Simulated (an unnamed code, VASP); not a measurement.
# Cross-check of Li2O between VASP and the unnamed code

One calculation is typed for both programs; each brings its own data sets and cutoff. How far apart do they land?

Program: the unnamed code. Level of theory: plane waves, with VASP 6.6.1 beside it; elastic constants at LDA and zone-centre phonons at LDA. Results are calculated unless marked as measured.

### Step 1. Starting point

Symmetry: Fm-3m, No. 225, cubic system. The conventional cell has a = 4.485 Å, b = 4.485 Å, c = 4.485 Å, α = 90.00°, β = 90.00°, γ = 90.00°. Nearest to O lie 8 Li at 1.94 Å. Li has 4 O at 1.94 Å nearest. Farther neighbours and most contacts between anions are not listed.

As a file:

```cif
data_structure
_symmetry_space_group_name_H-M 'P 1'
_symmetry_Int_Tables_number 1
_cell_length_a 3.1713
_cell_length_b 3.1713
_cell_length_c 3.1713
_cell_angle_alpha 60.000
_cell_angle_beta 60.000
_cell_angle_gamma 60.000
_cell_volume 22.55
loop_
_atom_site_label
_atom_site_type_symbol
_atom_site_fract_x
_atom_site_fract_y
_atom_site_fract_z
_atom_site_occupancy
O1 O 0.00000 0.00000 0.00000 1
Li2 Li 0.75000 0.75000 0.75000 1
Li3 Li 0.25000 0.25000 0.25000 1
```

### Step 2. The unnamed code: elastic constants, LDA

The unnamed code runs on its default PAW (the set named soft_2) files.

Elastic constants are differences of stresses under small strains, so they test the stress and the mesh.

Contents of input.yaml:

```yaml
crystal:
  lattice:
    - [0.0, 2.2424148269, 2.2424148269]
    - [2.2424148269, 0.0, 2.2424148269]
    - [2.2424148269, 2.2424148269, 0.0]
  atoms:
    - { symbol: O, position: [0.0, 0.0, 0.0] }
    - { symbol: Li, position: [0.75, 0.75, 0.75] }
    - { symbol: Li, position: [0.25, 0.25, 0.25] }
hamiltonian:
  xc: lda
  pseudopotentials: { kind: paw }
kpoints:
  mp_grid: { grid: [10, 10, 10] }
scf:
  occupations: { method: gaussian, width: 0.03 }
elastic:
  mode: relaxed_ion
  stencil: two_point
output:
  forces: true
  stress: true
```

The run is started by

```console
dft run input.yaml --threads 4 --pin off --max-ram 9216MiB --backend cpu --events-out ev --progress --plain --runs-dir out
```

Numbers of over 12 decimals in the logs are rounded to 6 here.

The log of the run:

```text
Engine: dft, aarch64-unknown-linux-gnu
Pseudopotentials: kind: paw
Pseudopotential: O, paw, valence charge 6, recommended cutoff 420 eV (normal), O.paw
Pseudopotential: Li, paw, valence charge 3, recommended cutoff 420 eV (normal), Li.paw
Functional definition: SPW92
  exchange = slater_x
  correlation = pw_c
Crystal: 3 atoms, lattice volume = 22.552 Å³
Basis set: ecut = 420 eV, 459 PW (Γ)
Bands: 10, of which v1, the nominal top of the filled ones, is band 6 counted from 1 (5 counted from 0)
Symmetry: 48 space group operations
Space group: Fm-3m (ITA 225), of the structure as read, at distance tolerance 2.8e-5 Å
k-points: 47 of 1000
Non-local potential: O, projectors of the file, l = 0: 2, l = 1: 2, l = 2: 1
Non-local potential: Li, projectors of the file, l = 0: 3, l = 1: 2, l = 2: 1
PAW form: soft (Blöchl's): semilocal exchange-correlation on the pseudo side does not see the compensation charge
PAW frozen core: O, regenerated for the run's functional, and the local potential with it (the file was generated under x = pbe(κ = 0.804, μ = 0.219515), c = pbe(β = 0.066725))
PAW one-centre angular grid: O, 110 points (default); XC on 64 Gauss nodes
PAW one-centre angular grid: Li, 110 points (default); XC on 64 Gauss nodes
Initial density: superposition of atomic densities (neutral atoms: chi_scale 0, normalization atom), corrected by the library's trained network
Initial wavefunctions: pseudopotential atomic-orbital guess
Functional: x = slater, c = lda
SCF iter   1: F=—  HF=-961.945518 eV  |F-HF|=—  |Δ(HF+E_count)|=         —  Δρ=1.68e-2  dr2=5.46e-2  ethr=1.77e-3  ⟨swp⟩=4.5  Hψ=2654  notcnv=0
preconditioner: auto → none  [insulator: Δε(μ)=4.725 eV  Ē_g=16.292 eV  σ=0.030 eV  W_gap=1.00  n_scr=8 (ndim 8)  ℏωp=22.1 eV  f_vac=0.000  D(μ)=0.00/eV (n_scr^D=0)  ε∞_Penn≈2.8]
SCF iter   2: F=—  HF=-961.923834 eV  |F-HF|=—  |Δ(HF+E_count)|=   2.17e-2  Δρ=5.51e-3  dr2=6.20e-3  ethr=4.55e-4  ⟨swp⟩=2.0  Hψ=1007  notcnv=0
SCF iter   3: F=—  HF=-961.920629 eV  |F-HF|=—  |Δ(HF+E_count)|=   3.20e-3  Δρ=6.64e-4  dr2=5.16e-5  ethr=5.17e-5  ⟨swp⟩=2.1  Hψ=910  notcnv=0
SCF iter   4: F=—  HF=-961.920610 eV  |F-HF|=—  |Δ(HF+E_count)|=   1.95e-5  Δρ=5.26e-5  dr2=5.77e-7  ethr=4.30e-7  ⟨swp⟩=1.7  Hψ=572  notcnv=0
SCF iter   5: F=—  HF=-961.920612 eV  |F-HF|=—  |Δ(HF+E_count)|=   2.33e-6  Δρ=9.23e-6  dr2=9.92e-9  ethr=4.80e-9  ⟨swp⟩=2.2  Hψ=630  notcnv=0
SCF iter   6: F=—  HF=-961.920612 eV  |F-HF|=—  |Δ(HF+E_count)|=  1.35e-11  Δρ=8.15e-7  dr2=9.22e-11  ethr=8.27e-11  ⟨swp⟩=2.2  Hψ=622  notcnv=0
SCF iter   7: F=—  HF=-961.920612 eV  |F-HF|=—  |Δ(HF+E_count)|=  7.96e-13  Δρ=6.13e-8  dr2=4.83e-13  ethr=7.68e-13 (applied; sched 1.00e-12)  ⟨swp⟩=2.2  Hψ=619  notcnv=0
SCF iter   8: F=-961.920612 eV  HF=-961.920612 eV  |F-HF|=0.00e0  |Δ(HF+E_count)|=  1.14e-13  Δρ=1.54e-9  dr2=2.95e-16  ethr=1.00e-12  ⟨swp⟩=3.9  Hψ=1340  notcnv=0
SCF 1 converged in 8 iterations: F = -961.920612 eV  dr2 = 2.95e-16
  greatest PAW one-centre occupation: 1.001 electrons in one spin orbital (limit 2), on the Li atom at site 2 (counted from 0), in its partial waves of l = 0
Crystal: 3 atoms, lattice volume = 22.507 Å³
Symmetry: 16 space group operations
k-points: 102 of 1000
Initial density: handed on by an earlier stage of this run
Initial wavefunctions: those handed on with the density
iter 1 solved again at ethr=6.87e-8 eV; its pass at ethr=3.10e-3 eV (dr2=8.24e-6 eV) is discarded
SCF iter   1: F=—  HF=-961.920454 eV  |F-HF|=—  |Δ(HF+E_count)|=         —  Δρ=2.04e-4  dr2=7.64e-6  ethr=6.87e-8  ⟨swp⟩=2.0  Hψ=7397  notcnv=0
preconditioner: auto → none  [insulator: Δε(μ)=4.966 eV  Ē_g=16.455 eV  σ=0.030 eV  W_gap=1.00  n_scr=8 (ndim 8)  ℏωp=22.1 eV  f_vac=0.000  D(μ)=0.00/eV (n_scr^D=0)  ε∞_Penn≈2.8]
SCF iter   2: F=—  HF=-961.920453 eV  |F-HF|=—  |Δ(HF+E_count)|=   9.40e-7  Δρ=6.62e-5  dr2=8.40e-7  ethr=6.36e-8  ⟨swp⟩=1.6  Hψ=1202  notcnv=0
SCF iter   3: F=—  HF=-961.920452 eV  |F-HF|=—  |Δ(HF+E_count)|=   1.07e-6  Δρ=1.09e-5  dr2=1.81e-8  ethr=7.00e-9  ⟨swp⟩=1.7  Hψ=1231  notcnv=0
SCF iter   4: F=—  HF=-961.920452 eV  |F-HF|=—  |Δ(HF+E_count)|=   4.62e-9  Δρ=4.60e-7  dr2=2.58e-11  ethr=1.50e-10  ⟨swp⟩=1.5  Hψ=1266  notcnv=0
SCF iter   5: F=—  HF=-961.920452 eV  |F-HF|=—  |Δ(HF+E_count)|=  4.77e-12  Δρ=3.67e-8  dr2=1.17e-13  ethr=2.15e-13 (applied; sched 1.00e-12)  ⟨swp⟩=2.5  Hψ=1511  notcnv=0
SCF iter   6: F=-961.920452 eV  HF=-961.920452 eV  |F-HF|=2.27e-13  |Δ(HF+E_count)|=  1.14e-13  Δρ=2.29e-9  dr2=5.16e-16  ethr=1.00e-12  ⟨swp⟩=3.0  Hψ=2654  notcnv=0
SCF 2 converged in 6 iterations: F = -961.920452 eV  dr2 = 5.16e-16
Crystal: 3 atoms, lattice volume = 22.597 Å³
iter 1 solved again at ethr=4.27e-11 eV; its pass at ethr=3.10e-3 eV (dr2=5.12e-9 eV) is discarded
SCF iter   1: F=—  HF=-961.920759 eV  |F-HF|=—  |Δ(HF+E_count)|=         —  Δρ=1.29e-5  dr2=6.28e-9  ethr=4.27e-11  ⟨swp⟩=2.0  Hψ=7272  notcnv=0
preconditioner: auto → none  [insulator: Δε(μ)=4.961 eV  Ē_g=16.416 eV  σ=0.030 eV  W_gap=1.00  n_scr=8 (ndim 8)  ℏωp=22.1 eV  f_vac=0.000  D(μ)=0.00/eV (n_scr^D=0)  ε∞_Penn≈2.8]
SCF iter   2: F=—  HF=-961.920759 eV  |F-HF|=—  |Δ(HF+E_count)|=  6.96e-10  Δρ=5.62e-6  dr2=8.23e-10  ethr=4.27e-11  ⟨swp⟩=2.2  Hψ=1343  notcnv=0
[...]
relax step   1: F+E_penalty+E_count = -961.92066103 eV  Δ(F+E_penalty+E_count) = +0.000e0 eV  max|allowed force component| = 1.481e-3 eV/Å  Δτ_max = 0.0000 Å  (7 SCF iters, accepted)
[...]
relax step   2: F+E_penalty+E_count = -961.92066130 eV  Δ(F+E_penalty+E_count) = -2.692e-7 eV  max|allowed force component| = 2.376e-9 eV/Å  Δτ_max = 0.0002 Å  (9 SCF iters, accepted)
iter 1 solved again at ethr=1.00e-12 eV; its pass at ethr=3.10e-3 eV (dr2=3.10e-16 eV) is discarded
SCF iter   1: F=—  HF=-961.920661 eV  |F-HF|=—  |Δ(HF+E_count)|=         —  Δρ=4.11e-11  dr2=2.56e-19  ethr=1.00e-12  ⟨swp⟩=1.0  Hψ=11262  notcnv=0
iter 2 did not close the SCF: its close was put off for the readings that it lacked (scf_convergence_deferred on its scf_iter line)
SCF iter   2: F=-961.920661 eV  HF=-961.920661 eV  |F-HF|=1.14e-13  |Δ(HF+E_count)|=    0.00e0  Δρ=3.13e-11  dr2=1.48e-19  ethr=8.33e-16 (applied; sched 1.00e-12)  ⟨swp⟩=2.0  Hψ=2216  notcnv=0
iter 3 did not close the SCF: its close was put off for the readings that it lacked (scf_convergence_deferred on its scf_iter line)
SCF iter   3: F=-961.920661 eV  HF=-961.920661 eV  |F-HF|=3.41e-13  |Δ(HF+E_count)|=    0.00e0  Δρ=1.70e-11  dr2=4.37e-20  ethr=8.33e-16 (applied; sched 1.00e-12)  ⟨swp⟩=1.0  Hψ=1710  notcnv=0
iter 4 did not close the SCF: its close was put off for the readings that it lacked (scf_convergence_deferred on its scf_iter line)
SCF iter   4: F=-961.920661 eV  HF=-961.920661 eV  |F-HF|=1.14e-13  |Δ(HF+E_count)|=  1.14e-13  Δρ=9.77e-12  dr2=1.45e-20  ethr=8.33e-16 (applied; sched 1.00e-12)  ⟨swp⟩=1.0  Hψ=1710  notcnv=0
iter 5 did not close the SCF: its close was put off for the readings that it lacked (scf_convergence_deferred on its scf_iter line)
SCF iter   5: F=-961.920661 eV  HF=-961.920661 eV  |F-HF|=1.14e-13  |Δ(HF+E_count)|=    0.00e0  Δρ=6.95e-12  dr2=7.35e-21  ethr=8.33e-16 (applied; sched 1.00e-12)  ⟨swp⟩=1.0  Hψ=1710  notcnv=0
SCF iter   6: F=-961.920661 eV  HF=-961.920661 eV  |F-HF|=1.14e-13  |Δ(HF+E_count)|=  1.14e-13  Δρ=5.30e-12  dr2=4.27e-21  ethr=1.00e-12  ⟨swp⟩=1.0  Hψ=4104  notcnv=0
SCF 10 converged in 6 iterations: F = -961.920661 eV  dr2 = 4.27e-21
SCF converged after 8 iterations
Free energy (F): -961.920612 eV
Harris-Foulkes:  -961.920612 eV  (|F-HF|=0.00e0)
Internal energy: -961.920612 eV  (E = F + TS)
E sigma→0 (E₀):  -961.920612 eV
Fermi energy:    5.674024 eV
--- Per-component energies (eV) ---
  E_band       = -165.706031
  E_kinetic    = 223.321789
  E_local      = -545.566741  (includes V_loc(G=0)·N_el)
  E_nonlocal   = -15.449279
  E_hartree    = 178.234941
  E_xc         = -96.345535
  E_vxc        = -124.350667  (∫ρ·V_xc dr)
  E_paw        = -184.570068  (= ΣΔE_a)
  E_vpaw       = -60.133553  (= ΣTr[D̂ρ^β])
  E_aug_tail   = 0.002538  (compensation charges beyond the density's cutoff)
  E_ewald      = -521.645178
  E_core_change = 0.096921  (= ΣΔE_core)
  E_smearing   = -0.000000  (= −TS)
  E_closure    = -0.000000  (closes the sum)
  Σ components = -961.920612   (vs F -961.920612, Δ=0.00e0)
--- Forces (eV/Å), atoms counted from 1 ---
  atom   1  O     -0.00000000     0.00000000    -0.00000000
  atom   2  Li    -0.00000000     0.00000000    -0.00000000
  atom   3  Li    -0.00000000     0.00000000     0.00000000
  max |Σ_I F_I| component: 1.20e-16 eV/Å
--- Stress (GPa, compression-positive) ---
        0.561817       0.000000       0.000000
        0.000000       0.561817       0.000000
        0.000000       0.000000       0.561817
  P = ⅓ Tr σ = 0.5618 GPa (5.618 kbar)
--- Band table (eV; the first three rows and the last of 47) ---
  k-point 0: bands = ["-38.5225", "-38.0358", "-12.0557", "3.1894", "3.1894", "3.1894", "9.1158", "15.2878", "15.2878", "15.2878"]
  k-point 1: bands = ["-38.5084", "-38.0457", "-12.0376", "2.8254", "3.1350", "3.1350", "9.3718", "15.3623", "15.4509", "15.4509"]
  k-point 2: bands = ["-38.4681", "-38.0751", "-11.9882", "1.9755", "2.9974", "2.9974", "10.0314", "15.4275", "15.7551", "15.7551"]
  k-point 46: bands = ["-38.2730", "-38.2242", "-11.7944", "1.1317", "1.5657", "1.5877", "10.2087", "14.4503", "17.8687", "18.3714"]
--- Elastic constants: 2 strain directions × 2 members + reference (group order 48) ---
  dense FFT box of the reference and of every strained cell: 24×24×24
  strains applied: 11, 23; error gains: componentwise 1.00 (the most a stress slope's error grows in a printed constant), spectral 1.73 (1 for all six strains in a standard setting)
  C = ∂σ_k/∂η_j (tension-positive GPa; Voigt order 11 22 33 23 13 12):
       232.581     27.784     27.784     -0.000     -0.000      0.000
        27.784    232.581     27.784      0.000     -0.000      0.000
        27.784     27.784    232.581      0.000      0.000      0.000
         0.000     -0.000     -0.000     68.679     -0.000     -0.000
         0.000      0.000     -0.000      0.000     68.679      0.000
        -0.000      0.000     -0.000     -0.000     -0.000     68.679
  reference stress σ⁰ (GPa):     -0.562     -0.562     -0.562     -0.000     -0.000     -0.000
  C* (energy form; C + prestress term) asymmetry max|C*_kj − C*_jk| = 1.066e-14 GPa — a small one proves nothing (zero by symmetry where the batch's group is 432, −43m or m−3m); a large one is finite-difference/SCF noise where every solve meets its electron count
  moduli (Voigt/Reuss/Hill, GPa): K = 96.05/96.05/96.05   G = 82.17/79.10/80.63   E = 189.01   ν = 0.172
  mechanically stable: yes (min eigenvalue of sym C = 68.68 GPa)
  strain η (Voigt 11):  stress-route row diagonal C_11 = 232.58 GPa, energy-path curvature d²(F+E_count+ΔE)/dδ²/Ω₀ = 233.45 GPa
         δ    σ_11 (GPa)             F (eV)   n_scf  n_hpsi   n_pw
    -2.000e-3      -1.0285        -961.9204520       6   16489    459   relax 0 steps, max|allowed force component| 1.11e-16 eV/Å
     2.000e-3      -0.0981        -961.9207588       4   14725    459   relax 0 steps, max|allowed force component| 1.11e-16 eV/Å
  strain η (Voigt 23):  stress-route row diagonal C_44 = 68.68 GPa, energy-path curvature d²(F+E_count+ΔE)/dδ²/Ω₀ = 69.71 GPa
         δ    σ_23 (GPa)             F (eV)   n_scf  n_hpsi   n_pw
    -2.000e-3      -0.1374        -961.9206613       6   24734    459   relax 3 steps, max|allowed force component| 6.78e-9 eV/Å
     2.000e-3       0.1374        -961.9206613       6   24764    459   relax 2 steps, max|allowed force component| 2.38e-9 eV/Å
```

Wall time 8.5 s (4 threads of Arm Neoverse N1, shared host); peak memory 0.32 GiB; 30 s of CPU time.

(Part 1 of 3 ends here.)

[Lines on the potential files, build, host, timing and source positions are cut from VASP's logs without a mark.]

[Logs are printed without paths, hosts, clocks, repeated set-up lines and the standing remarks that a program may print on its own settings, such as how far it seeks lower states.]

[Hosts, paths, dates, database ids (printed as entryN), source tags and the programs' standing remarks are cut or masked in the printed files.]
